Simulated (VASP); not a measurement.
# Sr2NiN2 in VASP: work function with PBE

Aim: the work function of Sr2NiN2 with PBE.

Program: VASP 6.6.1. These are calculated values, not measurements. Logs are shortened: lines on timing, memory, paths and dates and some standing lists are left out, and cuts for length are marked.

## 1. The cell of the first run

The cell holds a slab with vacuum, 10 atoms: a = 3.852 Å, b = 3.852 Å, c = 25.715 Å, α = 90.00°, β = 90.00°, γ = 90.00°.

## 2. Work function, PBE, collinear spin, ferromagnetic start (the (0 0 1) slab of Sr2NiN2, cut from the database cell, not relaxed)

File INCAR:

```
PREC = Accurate ; ENCUT = 520
EDIFF = 1E-6 ; ISMEAR = 0
SIGMA = 0.05 ; LREAL = F
LASPH = T ; NELM = 100
ALGO = Fast ; ISIF = 2
LWAVE = F ; LCHARG = T
ISPIN = 2 ; MAGMOM = 0 0 0 0 0 0 0 0 1 1
LORBIT = 11 ; LMAXMIX = 4
LDIPOL = T ; IDIPOL = 3
DIPOL = 0.5 0.5 0.490 ; GGA = PE
LELF = T ; LVHAR = T
LVACPOTAV = T
```

File KPOINTS:

```
Automatic mesh
0
Gamma
  7 7 1
```

File POSCAR:

```
Sr2NiN2
1.0
    3.8515380000      0.0000000000      0.0000000000
    0.0000000000      3.8515380000      0.0000000000
    0.0000000000      0.0000000000     25.7146582374
N Sr Ni
4 4 2
Direct
    0.0000000000      0.0000000000      0.2916624414
    0.5000000000      0.5000000000      0.3975539592
    0.5000000000      0.5000000000      0.5341735781
    0.0000000000      0.0000000000      0.6400650959
    0.5000000000      0.5000000000      0.2946290801
    0.0000000000      0.0000000000      0.3935391873
    0.0000000000      0.0000000000      0.5371402168
    0.5000000000      0.5000000000      0.6360503240
    0.5000000000      0.5000000000      0.4658264219
    0.0000000000      0.0000000000      0.7083375586
```

Potentials or basis: VASP PAW PBE potentials, release 64 (N, Sr_sv, Ni).

Launch:

```console
cat potpaw_PBE.64/N/POTCAR potpaw_PBE.64/Sr_sv/POTCAR potpaw_PBE.64/Ni/POTCAR > POTCAR
mpirun -np 1 vasp_std > vasp.out
```

OUTCAR:

```text
PREC = Accurate
   ENCUT = 520
   EDIFF = 1E-6
   ISMEAR = 0
   LREAL = F
   LASPH = T
   NELM = 100
   ISIF = 2
   ISPIN = 2
   LORBIT = 11
   GGA = PE

 ion  position               nearest neighbor table
   1  0.000  0.000  0.292-   6 2.62   5 2.72   5 2.72   5 2.72   5 2.72
   2  0.500  0.500  0.398-   9 1.76   5 2.65   6 2.73   6 2.73   6 2.73   6 2.73
   3  0.500  0.500  0.534-   9 1.76   8 2.62   7 2.72   7 2.72   7 2.72   7 2.72
   4  0.000  0.000  0.640-  10 1.76   7 2.65   8 2.73   8 2.73   8 2.73   8 2.73
   5  0.500  0.500  0.295-   2 2.65   1 2.72   1 2.72   1 2.72   1 2.72   6 3.73   6 3.73   6 3.73
                             6 3.73
   6  0.000  0.000  0.394-   1 2.62   2 2.73   2 2.73   2 2.73   2 2.73   9 3.30   9 3.30   9 3.30
                             9 3.30   7 3.69   5 3.73   5 3.73   5 3.73   5 3.73
   7  0.000  0.000  0.537-   4 2.65   3 2.72   3 2.72   3 2.72   3 2.72   9 3.28   9 3.28   9 3.28
                             9 3.28   6 3.69   8 3.73   8 3.73   8 3.73   8 3.73
   8  0.500  0.500  0.636-   3 2.62   4 2.73   4 2.73   4 2.73   4 2.73  10 3.30  10 3.30  10 3.30
                            10 3.30   7 3.73   7 3.73   7 3.73   7 3.73
   9  0.500  0.500  0.466-   2 1.76   3 1.76   7 3.28   7 3.28   7 3.28   7 3.28   6 3.30   6 3.30
                             6 3.30   6 3.30
  10  0.000  0.000  0.708-   4 1.76   8 3.30   8 3.30   8 3.30   8 3.30

  LATTYP: Found a simple tetragonal cell.
 ALAT       =     3.8515380000
 C/A-ratio  =     6.6764648921

  Lattice vectors:

 A1 = (   3.8515380000,   0.0000000000,   0.0000000000)
 A2 = (   0.0000000000,   3.8515380000,   0.0000000000)
 A3 = (   0.0000000000,   0.0000000000,  25.7146582374)

Analysis of symmetry for initial positions (statically):
=====================================================================
 Subroutine PRICEL returns:
 Original cell was already a primitive cell.

 Routine SETGRP: Setting up the symmetry group for a
 simple tetragonal supercell.

 Subroutine GETGRP returns: Found  8 space group operations
 (whereof  8 operations were pure point group operations)
 out of a pool of 16 trial point group operations.

The static configuration has the point symmetry C_4v.

Analysis of symmetry for dynamics (positions and initial velocities):
=====================================================================
 Subroutine PRICEL returns:
 Original cell was already a primitive cell.

 Routine SETGRP: Setting up the symmetry group for a
 simple tetragonal supercell.

 Subroutine GETGRP returns: Found  8 space group operations
 (whereof  8 operations were pure point group operations)
 out of a pool of 16 trial point group operations.

The dynamic configuration has the point symmetry C_4v.

Analysis of structural, dynamic, and magnetic symmetry:
=====================================================================
 Subroutine PRICEL returns:
 Original cell was already a primitive cell.

 Routine SETGRP: Setting up the symmetry group for a
 simple tetragonal supercell.

 Subroutine GETGRP returns: Found  8 space group operations
 (whereof  8 operations were pure point group operations)
 out of a pool of 16 trial point group operations.

The overall configuration has the point symmetry C_4v.

 Subroutine INISYM returns: Found  8 space group operations
 (whereof  8 operations are pure point group operations),
 and found     1 'primitive' translations

----------------------------------------------------------------------------------------

                                     Primitive cell

  volume of cell :     381.4601

  direct lattice vectors                    reciprocal lattice vectors
     3.851538000  0.000000000  0.000000000     0.259636540  0.000000000  0.000000000
     0.000000000  3.851538000  0.000000000     0.000000000  0.259636540  0.000000000
     0.000000000  0.000000000 25.714658237     0.000000000  0.000000000  0.038888326

  length of vectors
     3.851538000  3.851538000 25.714658237     0.259636540  0.259636540  0.038888326

  position of ions in fractional coordinates (direct lattice)
     0.000000000  0.000000000  0.291662441
     0.500000000  0.500000000  0.397553959
     0.500000000  0.500000000  0.534173578
     0.000000000  0.000000000  0.640065096
     0.500000000  0.500000000  0.294629080
     0.000000000  0.000000000  0.393539187
     0.000000000  0.000000000  0.537140217
     0.500000000  0.500000000  0.636050324
     0.500000000  0.500000000  0.465826422
     0.000000000  0.000000000  0.708337559

[... 73 lines left out ...]
   IBRION =     -1    ionic relax: 0-MD 1-quasi-New 2-CG
   NFREE  =      0    steps in history (QN), initial steepest desc. (CG)
   ISIF   =      2    stress and relaxation
   ISYM   =      2    0-nonsym 1-usesym 2-fastsym
   POTIM  = 0.5000    time-step for ionic-motion
   TEBEG  =    0.0;   TEEND  =   0.0 temperature during run
   PSTRESS=    0.0 pullay stress
   NELECT =      80.0000    total number of electrons
   NUPDOWN=      -1.0000    fix difference up-down
   EMIN   =  10.00;   EMAX   =-10.00  energy-range for DOS
   EFERMI =   0.00;   METHOD = LEGACY
   ISMEAR =     0;   SIGMA  =   0.05  broadening in eV -4-tet -1-fermi 0-gaus
   EFERMI_NEDOS =   21; number of points for ismear=-14 and -15
   IALGO  =     68    algorithm
   IMIX   =      4    mixing-type and parameters
     AMIX     =   0.40;   BMIX     =  1.00
     AMIX_MAG =   1.60;   BMIX_MAG =  1.00
  volume/ion in A,a.u.               =      38.15       257.42
  Fermi-wavevector in a.u.,A,eV,Ry     =   0.972647  1.838036 12.871677  0.946042
  Thomas-Fermi vector in A             =   2.102962
   LORBIT       =     11    0 simple, 1 ext, 2 COOP (PROOUT), +10 PAW based schemes
   GGA     = PE    functional components
   LHFCALC =     F    Hartree Fock is set to
   AEXX    =    0.0000 exact exchange contribution
   IVDW    =     0    specifies the selected vdW correction
   LEPSILON=     F    determine dielectric tensor
   LRPA    =     F    only Hartree local field effects (RPA)
 spin polarized calculation
 RMM-DIIS sequential band-by-band and
 Gauss-broadening in eV      SIGMA  =   0.05
  energy-cutoff  :      520.00
  volume of cell :      381.46
 maximum number of plane-waves:     10296
 NGX is ok and might be reduce to    30
   NGX = 15   NGY = 15   NGZ = 95

 dipolmoment           0.000000      0.000000      0.957379 electrons x Angstroem

 number of electron      80.0000025 magnetization       1.6734617

 dipolmoment           0.000000      0.000000     -0.043833 electrons x Angstroem

 Free energy of the ion-electron system (eV)
  ---------------------------------------------------
  ext. energy  EPLUGINS =         0.00000000
  ---------------------------------------------------
  free energy    TOTEN  =       -52.29514168 eV

  energy without entropy =      -52.27719424  energy(sigma->0) =      -52.28616796

 E-fermi :  -0.4680     XC(G=0):  -5.4105

 val. band max:       -0.4746832428   @ k =   0.2857   0.0000   0.0000
 cond. band min:      -0.4496795367   @ k =   0.2857   0.0000   0.0000
 fundamental gap:      0.0250037061
 Fermi energy:        -0.4680001941

 spin component 1

 k-point     1 :       0.0000    0.0000    0.0000
  band No.  band energies     occupation
      1     -34.7725      1.00000
      2     -34.4796      1.00000
      3     -34.4159      1.00000
      4     -34.0919      1.00000
      5     -17.1350      1.00000
      6     -16.7203      1.00000
[... 509 lines left out ...]
     48       3.6066      0.00000
     49       3.6457      0.00000
 Fermi energy:        -0.4680001941

 spin component 2

 k-point     1 :       0.0000    0.0000    0.0000
  band No.  band energies     occupation
      1     -34.7581      1.00000
      2     -34.4762      1.00000
      3     -34.3936      1.00000
      4     -34.1006      1.00000
      5     -17.1276      1.00000
      6     -16.7020      1.00000
[... 509 lines left out ...]
     48       3.6824      0.00000
     49       3.7284      0.00000

------------------------ aborting loop because EDIFF is reached ----------------------------------------

  FORCE on cell =-STRESS in cart. coord.  units (eV):
  Direction    XX          YY          ZZ          XY          YZ          ZX
  --------------------------------------------------------------------------------------
  -------------------------------------------------------------------------------------
  Total       -2.3473189     -2.3473189     -2.8649178      0.0000000      0.0000000     -0.0000000
  in kB       -9.8590155     -9.8590155    -12.0329919      0.0000000      0.0000000     -0.0000000
  external PRESSURE =     -10.5836743 kB  Pullay stress =       0.0000000 kB

 VOLUME and BASIS-vectors are now :
 -----------------------------------------------------------------------------
  energy-cutoff  :      520.00
  volume of cell :      381.46
      direct lattice vectors                 reciprocal lattice vectors
     3.851538000  0.000000000  0.000000000     0.259636540  0.000000000  0.000000000
     0.000000000  3.851538000  0.000000000     0.000000000  0.259636540  0.000000000
     0.000000000  0.000000000 25.714658237     0.000000000  0.000000000  0.038888326

 POSITION                                       TOTAL-FORCE (eV/Angst)
 -----------------------------------------------------------------------------------
      0.00000      0.00000      7.50000        -0.000000      0.000000      0.870792
      1.92577      1.92577     10.22296         0.000000      0.000000      0.519853
      1.92577      1.92577     13.73609         0.000000     -0.000000     -0.034555
      0.00000      0.00000     16.45906         0.000000      0.000000      0.588051
      1.92577      1.92577      7.57629        -0.000000      0.000000     -0.863486
      0.00000      0.00000     10.11973         0.000000      0.000000     -0.265926
      0.00000      0.00000     13.81238         0.000000      0.000000      0.005770
      1.92577      1.92577     16.35582         0.000000     -0.000000      0.763033
      1.92577      1.92577     11.97857         0.000000      0.000000     -0.270686
      0.00000      0.00000     18.21466         0.000000      0.000000     -1.312846
 -----------------------------------------------------------------------------------
    total drift:                                0.000000      0.000000      0.004634

  FREE ENERGIE OF THE ION-ELECTRON SYSTEM (eV)
  ---------------------------------------------------
  free  energy   TOTEN  =       -52.2951416767 eV

  energy  without entropy=      -52.2771942433  energy(sigma->0) =      -52.28616796

 vacuum level on the upper side and lower side of the slab         3.041         3.576

 total charge

# of ion       s       p       d       tot
------------------------------------------
    1        1.278   2.207   0.000   3.486
    2        1.266   2.341   0.000   3.607
    3        1.262   2.352   0.000   3.614
    4        1.269   2.315   0.000   3.584
    5        2.016   5.775   0.234   8.025
    6        2.021   5.783   0.248   8.052
    7        2.016   5.789   0.239   8.043
    8        2.019   5.789   0.237   8.045
    9        0.616   0.642   8.250   9.508
   10        0.511   0.228   8.430   9.168
--------------------------------------------------
tot         14.273  33.221  17.637  65.131

 magnetization (x)

# of ion       s       p       d       tot
------------------------------------------
    1       -0.000  -0.006   0.000  -0.006
    2        0.006   0.263   0.000   0.270
    3        0.005   0.194   0.000   0.199
    4        0.000   0.007   0.000   0.007
    5       -0.000  -0.007  -0.003  -0.010
    6        0.001   0.008   0.025   0.034
    7        0.002   0.005   0.014   0.021
    8       -0.000   0.001   0.005   0.005
    9       -0.000  -0.015   0.860   0.845
   10        0.001   0.000   0.019   0.020
--------------------------------------------------
tot          0.014   0.450   0.921   1.385
```

Run time: 30 min. Hardware: 1 thread of Intel Xeon 6975P-C (Granite Rapids), shared host; peak memory 0.75 GiB.

Results:

```
Free energy                                           : -52.2951 eV
Largest force                                         : 1.313 eV/Å
Band gap on the k mesh                                : none (metal or under the smearing width)
Net moment                                            : 1.67 μB per cell
Site moments                                          : N -0.01, +0.27, +0.20, +0.01; Sr -0.01, +0.03, +0.02, +0.01; Ni +0.84, +0.02 μB
Valence electrons inside the program's atomic spheres : N 3.49, 3.61, 3.58; Sr 8.03, 8.05, 8.04; Ni 9.51, 9.17
Work function of the upper face                       : 3.51 eV
Work function of the lower face                       : 4.04 eV
```

Forces in eV/Å, atoms in the order of the input:
```
N    0.000  0.000  0.871
N    0.000  0.000  0.520
N    0.000  0.000 -0.035
N    0.000  0.000  0.588
Sr   0.000  0.000 -0.863
Sr   0.000  0.000 -0.266
Sr   0.000  0.000  0.006
Sr   0.000  0.000  0.763
Ni   0.000  0.000 -0.271
Ni   0.000  0.000 -1.313
```
